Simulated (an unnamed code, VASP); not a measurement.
# Cross-check of La3Pb (Pm-3m) between VASP and the unnamed code

Aim: how closely do two programs agree when they are given the same cell, functional and k mesh? The cell is taken from a series of runs on this material, whose earlier steps may have relaxed, scaled, displaced or heated it; both programs get it as it stands.

Main program and level: unnamed code; plane waves, with VASP 6.6.1 beside it; PBEsol.

## (1) Set-up

Symmetry: Pm-3m, No. 221, cubic system. The conventional cell has a = 5.073 Å, b = 5.073 Å, c = 5.073 Å, α = 90.00°, β = 90.00°, γ = 90.00°. Nearest to La lie 8 La at 3.59 Å and 4 Pb at 3.59 Å. Nearest to Pb lie 12 La at 3.59 Å. Farther neighbours are not listed.

Structure file:

```xyz
4
Lattice="5.0733 0.0000 0.0000 0.0000 5.0733 0.0000 0.0000 0.0000 5.0733" Properties=species:S:1:pos:R:3 pbc="T T T"
La    2.5367    2.5367    0.0000
La    2.5367    0.0000    2.5367
La    0.0000    2.5367    2.5367
Pb    0.0000    0.0000    0.0000
```

## (2) VASP: relaxation of cell and atoms, PBEsol

The relaxed volume is the usual yardstick between codes: in a stiff, nearly cubic crystal its relative difference is about their pressure difference at one cell divided by the bulk modulus.

Lines of VASP's logs that name or quote its potential files are left out.

INCAR reads:

```
PREC = Accurate
ENCUT = 600
EDIFF = 1E-6
ISMEAR = -1
SIGMA = 0.05
LREAL = False
LASPH = True
NELM = 60
ALGO = Normal
ISIF = 3
LWAVE = False
LCHARG = False
GGA = PS
IBRION = 2
NSW = 80
EDIFFG = -0.01
```

POSCAR reads:

```
La3Pb
1.0
    5.0733231000      0.0000000000      0.0000000000
    0.0000000000      5.0733231000      0.0000000000
    0.0000000000      0.0000000000      5.0733231000
La Pb
3 1
Direct
    0.5000000000      0.5000000000      0.0000000000
    0.5000000000      0.0000000000      0.5000000000
    0.0000000000      0.5000000000      0.5000000000
    0.0000000000      0.0000000000      0.0000000000
```

KPOINTS reads:

```
regular mesh
0
Gamma
  8 8 8
```

Potentials, in the order of the species: La and Pb_d (PBE family, release 64).

Command:

```bash
$ mpirun -np 1 vasp_std > vasp.out
```

Numbers of over 12 decimals in the logs are rounded to 6 here.

The program printed:

```text
[banner, memory and clock lines left out]
POSCAR found type information on POSCAR LaPb
 POSCAR found :  2 types and       4 ions
|                                                                             |
|                                                                             |
|     You enforced a specific xc type in the INCAR file but a different       |
|     [... a line on the potential file left out ...]
|     I HOPE YOU KNOW WHAT YOU ARE DOING!                                     |
|                                                                             |

 LDA part: xc-table for (Slater+PW92), standard interpolation
 POSCAR, INCAR and KPOINTS ok, starting setup
 FFT: planning ... GRIDC
 FFT: planning ... GRID_SOFT
 FFT: planning ... GRID
 WAVECAR not read
 entering main loop
N       E                     dE             d eps       ncg     rms          rms(c)
DAV:   1     0.642639705717E+03    0.64264E+03   -0.18544E+04  1960   0.264E+03
DAV:   2     0.142230324908E+03   -0.50041E+03   -0.48972E+03  2912   0.488E+02
DAV:   3    -0.707692995516E+00   -0.14294E+03   -0.14124E+03  3108   0.322E+02
DAV:   4    -0.191179111442E+02   -0.18410E+02   -0.17675E+02  3640   0.114E+02
DAV:   5    -0.215697656010E+02   -0.24519E+01   -0.23396E+01  3896   0.372E+01    0.506E+00
DAV:   6    -0.216731942064E+02   -0.10343E+00   -0.43848E+00  3456   0.172E+01    0.239E+00
DAV:   7    -0.216799747181E+02   -0.67805E-02   -0.75302E-01  3896   0.957E+00    0.805E-01
DAV:   8    -0.216821456998E+02   -0.21710E-02   -0.11067E-01  3880   0.329E+00    0.162E-01
DAV:   9    -0.216836219461E+02   -0.14762E-02   -0.16255E-02  3920   0.938E-01    0.124E-01
DAV:  10    -0.216840924427E+02   -0.47050E-03   -0.41472E-03  3904   0.536E-01    0.475E-02
DAV:  11    -0.216841706368E+02   -0.78194E-04   -0.75975E-04  3904   0.192E-01    0.379E-02
DAV:  12    -0.216842634287E+02   -0.92792E-04   -0.61154E-04  3736   0.182E-01    0.133E-02
DAV:  13    -0.216842960928E+02   -0.32664E-04   -0.27468E-04  3680   0.105E-01    0.589E-03
DAV:  14    -0.216842989138E+02   -0.28211E-05   -0.45098E-05  3168   0.415E-02    0.212E-03
DAV:  15    -0.216842996841E+02   -0.77024E-06   -0.58623E-06  2696   0.228E-02
   1 F= -.21684300E+02 E0= -.21658561E+02  d E =-.216843E+02
       N       E                     dE             d eps       ncg     rms          rms(c)
DAV:   1    -0.232166663726E+02   -0.15324E+01   -0.49199E+01  2460   0.905E+01    0.614E+00
DAV:   2    -0.220409298685E+02    0.11757E+01   -0.42591E+00  3052   0.335E+01    0.283E+00
DAV:   3    -0.217119342758E+02    0.32900E+00   -0.18269E+00  2804   0.163E+01    0.531E-01
DAV:   4    -0.217265897311E+02   -0.14655E-01   -0.22327E-01  3424   0.593E+00    0.243E-01
DAV:   5    -0.217283241388E+02   -0.17344E-02   -0.16121E-02  3756   0.184E+00    0.142E-01
DAV:   6    -0.217291191106E+02   -0.79497E-03   -0.27134E-03  3612   0.394E-01    0.120E-01
DAV:   7    -0.217302321705E+02   -0.11131E-02   -0.59015E-03  3680   0.605E-01    0.404E-02
DAV:   8    -0.217302099940E+02    0.22176E-04   -0.66016E-04  3324   0.232E-01    0.486E-02
DAV:   9    -0.217303056133E+02   -0.95619E-04   -0.26695E-04  3616   0.126E-01    0.206E-02
DAV:  10    -0.217303365214E+02   -0.30908E-04   -0.19361E-04  3556   0.901E-02    0.901E-03
DAV:  11    -0.217303484263E+02   -0.11905E-04   -0.70550E-05  3192   0.543E-02    0.221E-03
DAV:  12    -0.217303499899E+02   -0.15636E-05   -0.95189E-06  2988   0.262E-02    0.662E-04
DAV:  13    -0.217303499816E+02    0.82791E-08   -0.80913E-07  1500   0.135E-02
   2 F= -.21730350E+02 E0= -.21706913E+02  d E =-.460503E-01
       N       E                     dE             d eps       ncg     rms          rms(c)
DAV:   1    -0.217844362546E+02   -0.54086E-01   -0.17410E+00  2472   0.176E+01    0.115E+00
DAV:   2    -0.217426888626E+02    0.41747E-01   -0.15657E-01  2920   0.784E+00    0.502E-01
DAV:   3    -0.217330091356E+02    0.96797E-02   -0.68195E-02  3168   0.348E+00    0.104E-01
DAV:   4    -0.217331099055E+02   -0.10077E-03   -0.54229E-03  3404   0.873E-01    0.444E-02
DAV:   5    -0.217331073521E+02    0.25535E-05   -0.39563E-04  3688   0.302E-01    0.290E-02
DAV:   6    -0.217331142779E+02   -0.69258E-05   -0.12653E-04  3548   0.994E-02    0.160E-02
DAV:   7    -0.217331178714E+02   -0.35935E-05   -0.10150E-04  3720   0.106E-01    0.670E-03
DAV:   8    -0.217331220726E+02   -0.42012E-05   -0.12727E-05  3120   0.346E-02    0.645E-03
DAV:   9    -0.217331217760E+02    0.29664E-06   -0.44924E-06  2604   0.208E-02
   3 F= -.21733122E+02 E0= -.21709291E+02  d E =-.488221E-01
[... lines that VASP prints between these steps are left out, but for these:]
 reached required accuracy - stopping structural energy minimisation
```

OUTCAR, selected parts (step 2):

```text
 ion  position               nearest neighbor table
   1  0.500  0.500  0.000-   2 3.59   3 3.59   4 3.59   2 3.59   3 3.59   2 3.59   4 3.59   2 3.59
                             3 3.59   4 3.59   3 3.59   4 3.59
   2  0.500  0.000  0.500-   1 3.59   3 3.59   4 3.59   1 3.59   4 3.59   1 3.59   3 3.59   1 3.59
                             3 3.59   4 3.59   4 3.59   3 3.59
   3  0.000  0.500  0.500-   1 3.59   2 3.59   4 3.59   1 3.59   4 3.59   2 3.59   4 3.59   4 3.59
                             1 3.59   2 3.59   1 3.59   2 3.59
   4  0.000  0.000  0.000-   1 3.59   2 3.59   3 3.59   2 3.59   3 3.59   1 3.59   3 3.59   3 3.59
                             1 3.59   2 3.59   2 3.59   1 3.59

----------------------------------------------------------------------------------------

  volume of cell :     130.5803

  direct lattice vectors                    reciprocal lattice vectors
     5.073323100  0.000000000  0.000000000     0.197109465  0.000000000  0.000000000
     0.000000000  5.073323100  0.000000000     0.000000000  0.197109465  0.000000000
     0.000000000  0.000000000  5.073323100     0.000000000  0.000000000  0.197109465

 Following reciprocal coordinates:
            Coordinates               Weight
  0.000000  0.000000  0.000000      1.000000
  0.125000  0.000000  0.000000      6.000000
  0.250000  0.000000  0.000000      6.000000
  0.375000  0.000000  0.000000      6.000000
  0.500000  0.000000  0.000000      3.000000
  0.125000  0.125000  0.000000     12.000000
  0.250000  0.125000  0.000000     24.000000
  0.375000  0.125000  0.000000     24.000000
  0.500000  0.125000  0.000000     12.000000
  0.250000  0.250000  0.000000     12.000000
  0.375000  0.250000  0.000000     24.000000
  0.500000  0.250000  0.000000     12.000000
  0.375000  0.375000  0.000000     12.000000
  0.500000  0.375000  0.000000     12.000000
  0.500000  0.500000  0.000000      3.000000
[...]
18       0.6377      2.00000
     19       6.6061      2.00000
     20       7.1079      2.00000
     21       7.3727      2.00000
     22       7.7871      2.00000
     23       8.3285      1.99999
     24       8.3724      1.99997
     25       9.0944      0.07727
     26       9.6462      0.00000
     27       9.6996      0.00000
     28      10.3910      0.00000

 k-point    18 :       0.3750    0.1250    0.1250
  band No.  band energies     occupation
      1     -23.7344      2.00000
      2     -23.5627      2.00000
      3     -23.4784      2.00000
      4      -8.1739      2.00000
      5      -7.9033      2.00000
      6      -7.7982      2.00000
      7      -7.6848      2.00000
      8      -7.5178      2.00000
      9      -7.4131      2.00000
     10      -7.3144      2.00000
     11      -7.2729      2.00000
     12      -7.2084      2.00000
     13      -7.1647      2.00000
     14      -7.0158      2.00000
     15      -6.9631      2.00000
     16      -6.7928      2.00000
     17      -6.7314      2.00000
     18       0.8372      2.00000
     19       6.2118      2.00000
     20       7.1185      2.00000
     21       7.6193      2.00000
     22       7.7222      2.00000
     23       8.4930      1.99970
     24       8.8745      1.53131
     25       9.4461      0.00007
     26       9.9251      0.00000
     27       9.9879      0.00000
     28      10.3199      0.00000

 k-point    19 :       0.5000    0.1250    0.1250
  band No.  band energies     occupation
      1     -23.7044      2.00000
      2     -23.5932      2.00000
      3     -23.4781      2.00000
      4      -8.1143      2.00000
      5      -7.8663      2.00000
      6      -7.8280      2.00000
      7      -7.7241      2.00000
      8      -7.5333      2.00000
      9      -7.4051      2.00000
     10      -7.2978      2.00000
     11      -7.2715      2.00000
     12      -7.2143      2.00000
     13      -7.1794      2.00000
     14      -7.0646      2.00000
     15      -6.9292      2.00000
     16      -6.8241      2.00000
     17      -6.7400      2.00000
     18       0.9243      2.00000
     19       6.0462      2.00000
     20       7.0504      2.00000
     21       7.6770      2.00000
     22       7.8901      2.00000
     23       8.5574      1.99892
     24       9.3460      0.00052
     25       9.6149      0.00000
     26       9.7913      0.00000
     27       9.8858      0.00000
     28      10.1264      0.00000

 k-point    20 :       0.2500    0.2500    0.1250
  band No.  band energies     occupation
      1     -23.7501      2.00000
      2     -23.5263      2.00000
      3     -23.4984      2.00000
      4      -8.2790      2.00000
      5      -7.8947      2.00000
      6      -7.7625      2.00000
      7      -7.6883      2.00000
      8      -7.5547      2.00000
      9      -7.4396      2.00000
     10      -7.2992      2.00000
     11      -7.2621      2.00000
     12      -7.2038      2.00000
     13      -7.0709      2.00000
     14      -7.0475      2.00000
     15      -6.9925      2.00000
     16      -6.7460      2.00000
     17      -6.6785      2.00000
     18       0.7504      2.00000
     19       6.4168      2.00000
     20       7.3543      2.00000
     21       7.4109      2.00000
     22       7.6240      2.00000
     23       8.4394      1.99990
     24       8.7523      1.94826
     25       9.1451      0.02874
     26       9.8855      0.00000
     27       9.9903      0.00000
     28      10.4395      0.00000

 [... further k-points ...]

------------------------ aborting loop because EDIFF is reached ----------------------------------------

  FORCE on cell =-STRESS in cart. coord.  units (eV):
  Direction    XX          YY          ZZ          XY          YZ          ZX
  --------------------------------------------------------------------------------------
  augment   -21.66150   -21.66150   -21.66150     0.00000     0.00000     0.00000
  -------------------------------------------------------------------------------------
  Total       -0.0144741     -0.0144741     -0.0144741      0.0000000      0.0000000     -0.0000000
  in kB       -0.1873251     -0.1873251     -0.1873251      0.0000000      0.0000000     -0.0000000
  external PRESSURE =      -0.1873251 kB  Pullay stress =       0.0000000 kB

 VOLUME and BASIS-vectors are now :
 -----------------------------------------------------------------------------
  energy-cutoff  :      600.00
  volume of cell :      123.80
      direct lattice vectors                 reciprocal lattice vectors
     4.983895238  0.000000000  0.000000000     0.200646272  0.000000000  0.000000000
    -0.000000000  4.983895238 -0.000000000    -0.000000000  0.200646272 -0.000000000
    -0.000000000  0.000000000  4.983895238    -0.000000000  0.000000000  0.200646272

 POSITION                                       TOTAL-FORCE (eV/Angst)
 -----------------------------------------------------------------------------------
      2.49195      2.49195     -0.00000        -0.000000     -0.000000      0.000000
      2.49195      0.00000      2.49195        -0.000000      0.000000      0.000000
     -0.00000      2.49195      2.49195         0.000000      0.000000      0.000000
      0.00000      0.00000      0.00000         0.000000     -0.000000      0.000000
 -----------------------------------------------------------------------------------
    total drift:                               -0.000000     -0.000000     -0.000000

  FREE ENERGIE OF THE ION-ELECTRON SYSTEM (eV)
  ---------------------------------------------------
  free  energy   TOTEN  =       -21.7331217760 eV

  energy  without entropy=      -21.6854604022  energy(sigma->0) =      -21.70929109

 reached required accuracy - stopping structural energy minimisation

[... 4 further parts left out ...]
```

CONTCAR:

```
La3Pb
   1.00000000000000
     4.9838952383380963    0.0000000000000000    0.0000000000000000
    -0.0000000000000000    4.9838952383380963   -0.0000000000000000
    -0.0000000000000000    0.0000000000000000    4.9838952383380963
  La              Pb
     3     1
Direct
     0.5000000000000000    0.5000000000000000    0.0000000000000000
     0.5000000000000000    0.0000000000000000    0.5000000000000000
     0.0000000000000000    0.5000000000000000    0.5000000000000000
     0.0000000000000000    0.0000000000000000    0.0000000000000000
```

(Part 1 of 2 ends here.)

[Lines on the potential files, build, host, timing and source positions are cut from VASP's logs without a mark.]

[Logs are printed without paths, hosts, clocks, repeated set-up lines and the standing remarks that a program may print on its own settings, such as how far it seeks lower states.]

[Hosts, paths, dates, database ids (printed as entryN), source tags and the programs' standing remarks are cut or masked in the printed files.]

[VASP runs that did not converge can be left out without a line of their own.]
